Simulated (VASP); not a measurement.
# NbRu (Pm-3m) in VASP: relaxation of cell and atoms with r2SCAN

Aim: the relaxation of cell and atoms of NbRu with r2SCAN.

Program: VASP 6.6.1. These are calculated values, not measurements. Logs are shortened: lines on timing, memory, paths and dates and some standing lists are left out, and cuts for length are marked.

### 1 The structure

It takes space group Pm-3m (No. 221, cubic). Conventional cell: a = 3.184 Å, b = 3.184 Å, c = 3.184 Å, α = 90.00°, β = 90.00°, γ = 90.00°. Nb (site symmetry m-3m) is surrounded by 8 Ru at 2.76 Å. Ru (site symmetry m-3m) is surrounded by 8 Nb at 2.76 Å.

### 2 Relaxation of cell and atoms, r2SCAN

POSCAR reads:

```
NbRu
1.0
    3.1840000000      0.0000000000      0.0000000000
    0.0000000000      3.1840000000      0.0000000000
    0.0000000000      0.0000000000      3.1840000000
Nb Ru
1 1
Direct
    0.0000000000      0.0000000000      0.0000000000
    0.5000000000      0.5000000000      0.5000000000
```

INCAR.step1 reads:

```
  ALGO = Normal
  EDIFF = 1E-4
  ENCUT = 600
  GGA = PE
  ISMEAR = 0
  LASPH = True
  LCHARG = False
  LREAL = False
  LWAVE = True
  NELM = 100
  PREC = Accurate
  SIGMA = 0.1
```

INCAR.step2 reads:

```
  ALGO = Normal
  EDIFF = 1E-6
  EDIFFG = -0.005
  ENCUT = 600
  IBRION = 2
  ISIF = 3
  ISMEAR = 0
  ISTART = 1
  LASPH = True
  LCHARG = False
  LMIXTAU = True
  LREAL = False
  LWAVE = False
  METAGGA = R2SCAN
  NELM = 100
  NSW = 100
  PREC = Accurate
  SIGMA = 0.1
```

KPOINTS reads:

```
k-points
0
Gamma
  14 14 14
```

Potentials or basis: VASP PAW PBE potentials, release 64 (Nb_sv, Ru_pv).

Started as:

```
$ cat potpaw_PBE.64/Nb_sv/POTCAR potpaw_PBE.64/Ru_pv/POTCAR > POTCAR
$ cp INCAR.step1 INCAR
$ mpirun -np 1 vasp_std > vasp.out
$ cp INCAR.step2 INCAR
$ mpirun -np 1 vasp_std > vasp.out
```

OUTCAR:

```text
EDIFF = 1E-6
   EDIFFG = -0.005
   ENCUT = 600
   IBRION = 2
   ISIF = 3
   ISMEAR = 0
   ISTART = 1
   LASPH = True
   LREAL = False
   METAGGA = R2SCAN
   NELM = 100
   NSW = 100
   PREC = Accurate

 ion  position               nearest neighbor table
   1  0.000  0.000  0.000-   2 2.76   2 2.76   2 2.76   2 2.76   2 2.76   2 2.76   2 2.76   2 2.76

   2  0.500  0.500  0.500-   1 2.76   1 2.76   1 2.76   1 2.76   1 2.76   1 2.76   1 2.76   1 2.76

  LATTYP: Found a simple cubic cell.
 ALAT       =     3.1840000000

  Lattice vectors:

 A1 = (   3.1840000000,   0.0000000000,   0.0000000000)
 A2 = (   0.0000000000,   3.1840000000,   0.0000000000)
 A3 = (   0.0000000000,   0.0000000000,   3.1840000000)

Analysis of symmetry for initial positions (statically):
=====================================================================
 Subroutine PRICEL returns:
 Original cell was already a primitive cell.

 Routine SETGRP: Setting up the symmetry group for a
 simple cubic supercell.

 Subroutine GETGRP returns: Found 48 space group operations
 (whereof 48 operations were pure point group operations)
 out of a pool of 48 trial point group operations.

The static configuration has the point symmetry O_h .

Analysis of symmetry for dynamics (positions and initial velocities):
=====================================================================
 Subroutine PRICEL returns:
 Original cell was already a primitive cell.

 Routine SETGRP: Setting up the symmetry group for a
 simple cubic supercell.

 Subroutine GETGRP returns: Found 48 space group operations
 (whereof 48 operations were pure point group operations)
 out of a pool of 48 trial point group operations.

The dynamic configuration has the point symmetry O_h .

 Subroutine INISYM returns: Found 48 space group operations
 (whereof 48 operations are pure point group operations),
 and found     1 'primitive' translations

----------------------------------------------------------------------------------------

                                     Primitive cell

  volume of cell :      32.2789

  direct lattice vectors                    reciprocal lattice vectors
     3.184000000  0.000000000  0.000000000     0.314070352  0.000000000  0.000000000
     0.000000000  3.184000000  0.000000000     0.000000000  0.314070352  0.000000000
[... 91 lines left out ...]
   ISIF   =      3    stress and relaxation
   ISYM   =      2    0-nonsym 1-usesym 2-fastsym
   POTIM  = 0.5000    time-step for ionic-motion
   TEBEG  =    0.0;   TEEND  =   0.0 temperature during run
   PSTRESS=    0.0 pullay stress
   NELECT =      27.0000    total number of electrons
   NUPDOWN=      -1.0000    fix difference up-down
   EMIN   =  10.00;   EMAX   =-10.00  energy-range for DOS
   EFERMI =   0.00;   METHOD = LEGACY
   ISMEAR =     0;   SIGMA  =   0.10  broadening in eV -4-tet -1-fermi 0-gaus
   EFERMI_NEDOS =   21; number of points for ismear=-14 and -15
   IALGO  =     38    algorithm
   IMIX   =      4    mixing-type and parameters
     AMIX     =   0.40;   BMIX     =  1.00
     AMIX_MAG =   1.60;   BMIX_MAG =  1.00
  volume/ion in A,a.u.               =      16.14       108.91
  Fermi-wavevector in a.u.,A,eV,Ry     =   1.542492  2.914888 32.372107  2.379283
  Thomas-Fermi vector in A             =   2.648289
   LORBIT       =      0    0 simple, 1 ext, 2 COOP (PROOUT), +10 PAW based schemes
   METAGGA = R2SCAN    functional components
   LHFCALC =     F    Hartree Fock is set to
   AEXX    =    0.0000 exact exchange contribution
   IVDW    =     0    specifies the selected vdW correction
   LEPSILON=     F    determine dielectric tensor
   LRPA    =     F    only Hartree local field effects (RPA)
 conjugate gradient relaxation of ions
 non-spin polarized calculation
 Gauss-broadening in eV      SIGMA  =   0.10
  energy-cutoff  :      600.00
  volume of cell :       32.28
 maximum number of plane-waves:      1108
 NGX is ok and might be reduce to    28
   NGX = 13   NGY = 13   NGZ = 13

--------------------------------------- Ionic step        1  -------------------------------------------

 number of electron      27.0000003 magnetization

 Free energy of the ion-electron system (eV)
  ---------------------------------------------------
  ext. energy  EPLUGINS =         0.00000000
  ---------------------------------------------------
  free energy    TOTEN  =       -50.68144736 eV

  energy without entropy =      -50.66470530  energy(sigma->0) =      -50.67307633

------------------------ aborting loop because EDIFF is reached ----------------------------------------

  FORCE on cell =-STRESS in cart. coord.  units (eV):
  Direction    XX          YY          ZZ          XY          YZ          ZX
  --------------------------------------------------------------------------------------
  -------------------------------------------------------------------------------------
  Total       -1.0822354     -1.0822354     -1.0822354      0.0000000      0.0000000     -0.0000000
  in kB      -53.7171704    -53.7171704    -53.7171704      0.0000000      0.0000000     -0.0000000
  external PRESSURE =     -53.7171704 kB  Pullay stress =       0.0000000 kB
[... 95 lines left out ...]
--------------------------------------- Ionic step        4  -------------------------------------------

 number of electron      26.9999998 magnetization

 Free energy of the ion-electron system (eV)
  ---------------------------------------------------
  ext. energy  EPLUGINS =         0.00000000
  ---------------------------------------------------
  free energy    TOTEN  =       -50.69386318 eV

  energy without entropy =      -50.67792134  energy(sigma->0) =      -50.68589226

 E-fermi :  12.7446     XC(G=0): -14.4119

 val. band max:       12.7435819480   @ k =   0.5000   0.3571   0.3571
 cond. band min:      12.7474336355   @ k =   0.2143   0.0714   0.0714
 fundamental gap:      0.0038516876
 Fermi energy:        12.7446316981

 k-point     1 :       0.0000    0.0000    0.0000
  band No.  band energies     occupation
      1     -44.7827      2.00000
      2     -31.8559      2.00000
      3     -31.8559      2.00000
      4     -31.8559      2.00000
      5     -19.9100      2.00000
      6     -19.9100      2.00000
[... 457 lines left out ...]
      4     -31.8361      2.00000
      5     -20.2447      2.00000
      6     -20.0485      2.00000
[... 9 lines left out ...]
     16      13.9981      0.00000
     17      14.2106      0.00000

 [... further k-points ...]
[... 5 lines left out ...]
  --------------------------------------------------------------------------------------
  -------------------------------------------------------------------------------------
  Total        0.0032728      0.0032728      0.0032728     -0.0000000      0.0000000     -0.0000000
  in kB        0.1661743      0.1661743      0.1661743     -0.0000000      0.0000000     -0.0000000
  external PRESSURE =       0.1661743 kB  Pullay stress =       0.0000000 kB
[... 17 lines left out ...]
  FREE ENERGIE OF THE ION-ELECTRON SYSTEM (eV)
  ---------------------------------------------------
  free  energy   TOTEN  =       -50.6938631758 eV

  energy  without entropy=      -50.6779213398  energy(sigma->0) =      -50.68589226

 reached required accuracy - stopping structural energy minimisation
```

OUTCAR.step1:

```text
EDIFF = 1E-4
   ENCUT = 600
   GGA = PE
   ISMEAR = 0
   LASPH = True
[... 703 lines left out ...]
 -----------------------------------------------------------------------------------
      0.00000      0.00000      0.00000         0.000000      0.000000      0.000000
      1.59200      1.59200      1.59200         0.000000      0.000000      0.000000
 -----------------------------------------------------------------------------------
    total drift:                                0.000000      0.000000      0.000000

  FREE ENERGIE OF THE ION-ELECTRON SYSTEM (eV)
  ---------------------------------------------------
  free  energy   TOTEN  =       -19.7918954700 eV

  energy  without entropy=      -19.7738444093  energy(sigma->0) =      -19.78286994
```

It took 9.2 min on 1 thread of Intel Xeon 6975P-C (Granite Rapids), shared host; peak memory 0.23 GiB.

What came out:

- Free energy: -50.6939 eV
- Relaxed volume: 15.78 Å³/atom
- Relaxed cell: a = 3.160 Å, b = 3.160 Å, c = 3.160 Å, α = 90.00°, β = 90.00°, γ = 90.00°
- Space group after relaxing (to 0.05 Å): Pm-3m (No. 221)
- Energy gained by relaxing: 6.2 meV/atom
- Ionic steps: 4
- Pressure after relaxing: 0.0 GPa
- Band gap on the k mesh: none (metal or under the smearing width)

Step by step:
```csv
step,energy change (eV),largest force (eV/Å),pressure (GPa),volume (Å³)
1,0.0000,0.0000,-5.37,32.28
2,0.0699,0.0000,15.94,29.82
3,-0.0124,0.0000,-0.13,31.57
4,-0.0124,0.0000,0.02,31.55
```

Final structure:
```yaml
crystal:
  lattice:
    - [3.16001, 0.00000, 0.00000]
    - [0.00000, 3.16001, 0.00000]
    - [0.00000, 0.00000, 3.16001]
  atoms:
    - { symbol: Nb, position: [0.00000, 0.00000, 0.00000] }
    - { symbol: Ru, position: [0.50000, 0.50000, 0.50000] }
```

Caveat: the PAW data sets were made with another functional, which shifts forces and pressure a little.
